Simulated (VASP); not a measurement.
# SrCd2Sb2 in VASP: single point with r2SCAN

Aim: the single point of SrCd2Sb2 with r2SCAN.

All numbers are computed with VASP 6.6.1; they aren't measurements. Logs are shortened: lines on timing, memory, paths and dates and some standing lists are left out, and cuts for length are marked.

**1. The cell of the first run**

The typed cell holds 5 atoms: a = 4.720 Å, b = 4.720 Å, c = 7.840 Å, α = 90.00°, β = 90.00°, γ = 60.00°.

**2. Single point, r2SCAN**

POSCAR

```
SrCd2Sb2
1.0
    2.3598780000      4.0874250000      0.0000000000
   -2.3598780000      4.0874250000      0.0000000000
    0.0000000000      0.0000000000      7.8398670000
Sr Cd Sb
1 2 2
Direct
    0.0000000000      0.0000000000      0.0000000000
    0.3333000000      0.3334000000      0.6308000000
    0.6667000000      0.6666000000      0.3692000000
    0.3333000000      0.3334000000      0.2508000000
    0.6667000000      0.6666000000      0.7492000000
```

INCAR.step1

```
SYSTEM = SrCd2Sb2
ALGO     = Normal         ! electronic algorithm
EDIFF    = 1E-4           ! SCF threshold, eV
ENCUT    = 520            ! plane-wave cutoff, eV
GGA      = PE             ! functional
ISMEAR   = 1              ! smearing method
LASPH    = .TRUE.         ! aspherical terms in the spheres
LCHARG   = .FALSE.        ! write CHGCAR
LREAL    = .FALSE.        ! projectors in reciprocal space
LWAVE    = .TRUE.         ! write WAVECAR
NBANDS   = 30             ! bands
NELM     = 80             ! most SCF steps
PREC     = Accurate       ! precision mode
SIGMA    = 0.1292         ! smearing width, eV
```

INCAR.step2

```
SYSTEM = SrCd2Sb2
ALGO     = Normal         ! electronic algorithm
EDIFF    = 1E-6           ! SCF threshold, eV
ENCUT    = 520            ! plane-wave cutoff, eV
ISIF     = 2              ! what is computed and relaxed
ISMEAR   = 1              ! smearing method
ISTART   = 1            
LASPH    = .TRUE.         ! aspherical terms in the spheres
LCHARG   = .FALSE.        ! write CHGCAR
LMIXTAU  = .TRUE.       
LREAL    = .FALSE.        ! projectors in reciprocal space
LWAVE    = .FALSE.        ! write WAVECAR
METAGGA  = R2SCAN         ! meta-GGA
NBANDS   = 30             ! bands
NELM     = 80             ! most SCF steps
PREC     = Accurate       ! precision mode
SIGMA    = 0.1292         ! smearing width, eV
```

KPOINTS

```
k-points
0
G
  6 6 4
  0 0 0
```

Potentials or basis: VASP PAW PBE potentials, release 64 (Sr_sv, Cd, Sb).

Run with:

```console
> cat potpaw_PBE.64/Sr_sv/POTCAR potpaw_PBE.64/Cd/POTCAR potpaw_PBE.64/Sb/POTCAR > POTCAR
> cp INCAR.step1 INCAR
> mpirun -np 1 vasp_std > vasp.out
> cp INCAR.step2 INCAR
> mpirun -np 1 vasp_std > vasp.out
```

OUTCAR:

```text
SYSTEM = SrCd2Sb2
   EDIFF = 1E-6
   ENCUT = 520
   ISIF = 2
   ISMEAR = 1
   ISTART = 1
   LASPH = .TRUE.
   LREAL = .FALSE.
   METAGGA = R2SCAN
   NELM = 80
   PREC = Accurate

 ion  position               nearest neighbor table
   1  0.000  0.000  0.000-   5 3.36   4 3.36   5 3.36   4 3.36   5 3.36   4 3.36   3 3.98   2 3.98
                             3 3.98   2 3.98   2 3.98   3 3.98
   2  0.333  0.333  0.631-   5 2.88   5 2.88   5 2.88   4 2.98   3 3.41   3 3.41   3 3.41   1 3.98
                             1 3.98   1 3.98
   3  0.667  0.667  0.369-   4 2.88   4 2.88   4 2.88   5 2.98   2 3.41   2 3.41   2 3.41   1 3.98
                             1 3.98   1 3.98
   4  0.333  0.333  0.251-   3 2.88   3 2.88   3 2.88   2 2.98   1 3.36   1 3.36   1 3.36
   5  0.667  0.667  0.749-   2 2.88   2 2.88   2 2.88   3 2.98   1 3.36   1 3.36   1 3.36

  LATTYP: Found a hexagonal cell.
 ALAT       =     4.7197528861
 C/A-ratio  =     1.6610757362

  Lattice vectors:

 A1 = (   2.3598780000,  -4.0874250000,   0.0000000000)
 A2 = (   2.3598780000,   4.0874250000,   0.0000000000)
 A3 = (   0.0000000000,   0.0000000000,   7.8398670000)

Analysis of symmetry for initial positions (statically):
=====================================================================
 Subroutine PRICEL returns:
 Original cell was already a primitive cell.

 Routine SETGRP: Setting up the symmetry group for a
 hexagonal supercell.

 Subroutine GETGRP returns: Found  4 space group operations
 (whereof  4 operations were pure point group operations)
 out of a pool of 24 trial point group operations.

The static configuration has the point symmetry C_2h.

Analysis of symmetry for dynamics (positions and initial velocities):
=====================================================================
 Subroutine PRICEL returns:
 Original cell was already a primitive cell.

 Routine SETGRP: Setting up the symmetry group for a
 hexagonal supercell.

 Subroutine GETGRP returns: Found  4 space group operations
 (whereof  4 operations were pure point group operations)
 out of a pool of 24 trial point group operations.

The dynamic configuration has the point symmetry C_2h.

 Subroutine INISYM returns: Found  4 space group operations
 (whereof  4 operations are pure point group operations),
 and found     1 'primitive' translations

----------------------------------------------------------------------------------------

                                     Primitive cell

  volume of cell :     151.2440

  direct lattice vectors                    reciprocal lattice vectors
     2.359878000  4.087425000  0.000000000     0.211875360  0.122326404  0.000000000
    -2.359878000  4.087425000  0.000000000    -0.211875360  0.122326404  0.000000000
     0.000000000  0.000000000  7.839867000     0.000000000  0.000000000  0.127553184

  length of vectors
     4.719752886  4.719752886  7.839867000     0.244652646  0.244652646  0.127553184

  position of ions in fractional coordinates (direct lattice)
     0.000000000  0.000000000  0.000000000
     0.333300000  0.333400000  0.630800000
     0.666700000  0.666600000  0.369200000
     0.333300000  0.333400000  0.250800000
     0.666700000  0.666600000  0.749200000

  ion indices of the primitive-cell ions
   primitive index   ion index
                 1           1
                 2           2
                 3           3
                 4           4
                 5           5

----------------------------------------------------------------------------------------

 KPOINTS: k-points

Automatic generation of k-mesh.
 Grid dimensions read from file:
 generate k-points for:    6    6    4

 Generating k-lattice:

  Cartesian coordinates                     Fractional coordinates (reciprocal lattice)
     0.035312560  0.020387734  0.000000000     0.166666667  0.000000000  0.000000000
    -0.035312560  0.020387734  0.000000000     0.000000000  0.166666667  0.000000000
     0.000000000  0.000000000  0.031888296     0.000000000  0.000000000  0.250000000

  Length of vectors
     0.040775441  0.040775441  0.031888296

  Shift w.r.t. Gamma in fractional coordinates (k-lattice)
     0.000000000  0.000000000  0.000000000

 Subroutine IBZKPT returns following result:
 ===========================================

 Found     47 irreducible k-points:

 Following reciprocal coordinates:
            Coordinates               Weight
  0.000000  0.000000  0.000000      1.000000
  0.166667 -0.000000  0.000000      4.000000
 -0.000000  0.166667  0.000000      2.000000
  0.333333  0.000000  0.000000      4.000000
  0.000000  0.333333  0.000000      2.000000
  0.500000  0.000000  0.000000      2.000000
[... 16 lines left out ...]
  0.500000  0.000000  0.250000      4.000000
  0.000000  0.500000  0.250000      2.000000
 [... further k-points ...]
   k-points           NKPTS =     47   k-points in BZ     NKDIM =     47   number of bands    NBANDS=     30
   number of dos      NEDOS =    301   number of ions     NIONS =      5
   total plane-waves  NPLWV =  77760
   dimension x,y,z NGX =    36 NGY =   36 NGZ =   60
   dimension x,y,z NGXF=    72 NGYF=   72 NGZF=  120
   ions per type =               1   2   2
   NGX,Y,Z   is equivalent  to a cutoff of  12.68, 12.68, 12.72 a.u.
   NGXF,Y,Z  is equivalent  to a cutoff of  25.36, 25.36, 25.45 a.u.
 SYSTEM =  SrCd2Sb2
   PREC   = accura    normal or accurate (medium, high low for compatibility)
   ISTART =      1    job   : 0-new  1-cont  2-samecut
   ICHARG =      0    charge: 1-file 2-atom 10-const
   ISPIN  =      1    spin polarized calculation?
   LNONCOLLINEAR =      F non collinear calculations
   LSORBIT =      F    spin-orbit coupling
   LASPH  =      T    aspherical Exc in radial PAW
   ENCUT  =  520.0 eV  38.22 Ry    6.18 a.u.   8.78  8.78 14.58*2*pi/ulx,y,z
   NELM   =     80;   NELMIN=  2; NELMDL=  0     # of ELM steps
   EDIFF  = 0.1E-05   stopping-criterion for ELM
   LREAL  =      F    real-space projection
   EDIFFG = 0.1E-04   stopping-criterion for IOM
   NSW    =      0    number of steps for IOM
   IBRION =     -1    ionic relax: 0-MD 1-quasi-New 2-CG
   NFREE  =      0    steps in history (QN), initial steepest desc. (CG)
   ISIF   =      2    stress and relaxation
   ISYM   =      2    0-nonsym 1-usesym 2-fastsym
   POTIM  = 0.5000    time-step for ionic-motion
   TEBEG  =    0.0;   TEEND  =   0.0 temperature during run
   PSTRESS=    0.0 pullay stress
   NELECT =      44.0000    total number of electrons
   NUPDOWN=      -1.0000    fix difference up-down
   EMIN   =  10.00;   EMAX   =-10.00  energy-range for DOS
   EFERMI =   0.00;   METHOD = LEGACY
   ISMEAR =     1;   SIGMA  =   0.13  broadening in eV -4-tet -1-fermi 0-gaus
   EFERMI_NEDOS =   21; number of points for ismear=-14 and -15
   IALGO  =     38    algorithm
   IMIX   =      4    mixing-type and parameters
     AMIX     =   0.40;   BMIX     =  1.00
     AMIX_MAG =   1.60;   BMIX_MAG =  1.00
  volume/ion in A,a.u.               =      30.25       204.13
  Fermi-wavevector in a.u.,A,eV,Ry     =   1.084758  2.049896 16.009988  1.176701
  Thomas-Fermi vector in A             =   2.220856
   LORBIT       =      0    0 simple, 1 ext, 2 COOP (PROOUT), +10 PAW based schemes
   METAGGA = R2SCAN    functional components
   LHFCALC =     F    Hartree Fock is set to
   AEXX    =    0.0000 exact exchange contribution
   IVDW    =     0    specifies the selected vdW correction
   LEPSILON=     F    determine dielectric tensor
   LRPA    =     F    only Hartree local field effects (RPA)
 non-spin polarized calculation
 Methfessel and Paxton  Order N= 1 SIGMA  =   0.13
  energy-cutoff  :      520.00
  volume of cell :      151.24
 maximum number of plane-waves:      4101
   NGX = 17   NGY = 17   NGZ = 29

 number of electron      43.9999990 magnetization

 Free energy of the ion-electron system (eV)
  ---------------------------------------------------
  ext. energy  EPLUGINS =         0.00000000
  ---------------------------------------------------
  free energy    TOTEN  =      -109.91770867 eV

  energy without entropy =     -109.91797205  energy(sigma->0) =     -109.91779646

 E-fermi :   4.1675     XC(G=0):  -9.7892

 val. band max:        3.8771567736   @ k =   0.0000   0.0000   0.0000
 cond. band min:       4.2626996177   @ k =   0.0000   0.0000   0.2500
 fundamental gap:      0.3855428441
 Fermi energy:         4.1674953553

 k-point     1 :       0.0000    0.0000    0.0000
  band No.  band energies     occupation
      1     -33.3606      2.00000
      2     -14.8137      2.00000
      3     -14.7322      2.00000
      4     -14.7322      2.00000
      5      -6.7801      2.00000
      6      -6.4549      2.00000
[... 22 lines left out ...]
     29       7.4257      0.00000
     30       7.8619      0.00000

 k-point     2 :       0.1667   -0.0000    0.0000
  band No.  band energies     occupation
      1     -33.3599      2.00000
      2     -14.8078      2.00000
      3     -14.7525      2.00000
      4     -14.7364      2.00000
      5      -6.6670      2.00000
      6      -6.4431      2.00000
[... 22 lines left out ...]
     29       7.5743      0.00000
     30       8.1205      0.00000

 k-point     3 :      -0.0000    0.1667    0.0000
  band No.  band energies     occupation
      1     -33.3599      2.00000
      2     -14.8078      2.00000
      3     -14.7525      2.00000
      4     -14.7364      2.00000
      5      -6.6670      2.00000
      6      -6.4432      2.00000
[... 22 lines left out ...]
     29       7.5741      0.00000
     30       8.1200      0.00000

 k-point     4 :       0.3333    0.0000    0.0000
  band No.  band energies     occupation
      1     -33.3584      2.00000
      2     -14.7981      2.00000
      3     -14.7900      2.00000
      4     -14.7447      2.00000
      5      -6.4911      2.00000
      6      -6.4212      2.00000
[... 22 lines left out ...]
     29       8.5411      0.00000
     30       9.1666      0.00000

 k-point     5 :       0.0000    0.3333    0.0000
  band No.  band energies     occupation
      1     -33.3584      2.00000
      2     -14.7982      2.00000
      3     -14.7900      2.00000
      4     -14.7447      2.00000
      5      -6.4912      2.00000
      6      -6.4214      2.00000
[... 22 lines left out ...]
     29       8.5413      0.00000
     30       9.1670      0.00000
[... 526 lines left out ...]
     29       8.4346      0.00000
     30       9.1379      0.00000

 k-point    22 :      -0.0000   -0.3333    0.2500
  band No.  band energies     occupation
      1     -33.3584      2.00000
      2     -14.7982      2.00000
      3     -14.7900      2.00000
      4     -14.7447      2.00000
      5      -6.4728      2.00000
      6      -6.4291      2.00000
[... 22 lines left out ...]
     29       8.3700      0.00000
     30       9.7653      0.00000

 k-point    23 :       0.5000    0.0000    0.2500
  band No.  band energies     occupation
      1     -33.3577      2.00000
      2     -14.8131      2.00000
      3     -14.7886      2.00000
      4     -14.7488      2.00000
      5      -6.4466      2.00000
      6      -6.3912      2.00000
[... 22 lines left out ...]
     29       8.7193      0.00000
     30       9.5515      0.00000

 k-point    24 :       0.0000    0.5000    0.2500
  band No.  band energies     occupation
      1     -33.3577      2.00000
      2     -14.8131      2.00000
      3     -14.7886      2.00000
      4     -14.7488      2.00000
      5      -6.4467      2.00000
      6      -6.3913      2.00000
[... 22 lines left out ...]
     29       8.7193      0.00000
     30       9.5514      0.00000

 [... further k-points ...]
[... 5 lines left out ...]
  --------------------------------------------------------------------------------------
  -------------------------------------------------------------------------------------
  Total        0.9673419      0.9703906      0.7829431      0.0026417      0.0008242     -0.0014276
  in kB       10.2473727     10.2796685      8.2939750      0.0279847      0.0087313     -0.0151232
  external PRESSURE =       9.6070054 kB  Pullay stress =       0.0000000 kB

 VOLUME and BASIS-vectors are now :
 -----------------------------------------------------------------------------
  energy-cutoff  :      520.00
  volume of cell :      151.24
      direct lattice vectors                 reciprocal lattice vectors
     2.359878000  4.087425000  0.000000000     0.211875360  0.122326404  0.000000000
    -2.359878000  4.087425000  0.000000000    -0.211875360  0.122326404  0.000000000
     0.000000000  0.000000000  7.839867000     0.000000000  0.000000000  0.127553184

 POSITION                                       TOTAL-FORCE (eV/Angst)
 -----------------------------------------------------------------------------------
      0.00000      0.00000      0.00000        -0.000000      0.000000      0.000000
     -0.00024      2.72509      4.94539         0.001885     -0.001088      0.010802
      0.00024      5.44976      2.89448        -0.001885      0.001088     -0.010802
     -0.00024      2.72509      1.96624         0.002111     -0.001219     -0.018720
      0.00024      5.44976      5.87363        -0.002111      0.001219      0.018720
 -----------------------------------------------------------------------------------
    total drift:                               -0.000000      0.000000      0.000000

  FREE ENERGIE OF THE ION-ELECTRON SYSTEM (eV)
  ---------------------------------------------------
  free  energy   TOTEN  =      -109.9177086695 eV

  energy  without entropy=     -109.9179720494  energy(sigma->0) =     -109.91779646
```

Run time: 25 min. Hardware: 1 thread of Oxide Virtual Turin-like, shared host; peak memory 0.41 GiB.

What came out:

* Free energy: -109.9177 eV
* Pressure: 1.0 GPa
* Largest force: 0.019 eV/Å
* Band gap on the k mesh: 0.39 eV (least direct gap 0.43 eV)

Forces in eV/Å, atoms in the order of the input:
```
Sr   0.000  0.000  0.000
Cd   0.002 -0.001  0.011
Cd  -0.002  0.001 -0.011
Sb   0.002 -0.001 -0.019
Sb  -0.002  0.001  0.019
```

Caveat: semilocal functionals underestimate gaps, and a narrow one can read as zero; the PAW data sets were made with another functional, which shifts forces and pressure a little; spin-orbit coupling is left out, which moves the levels of the heavy elements.
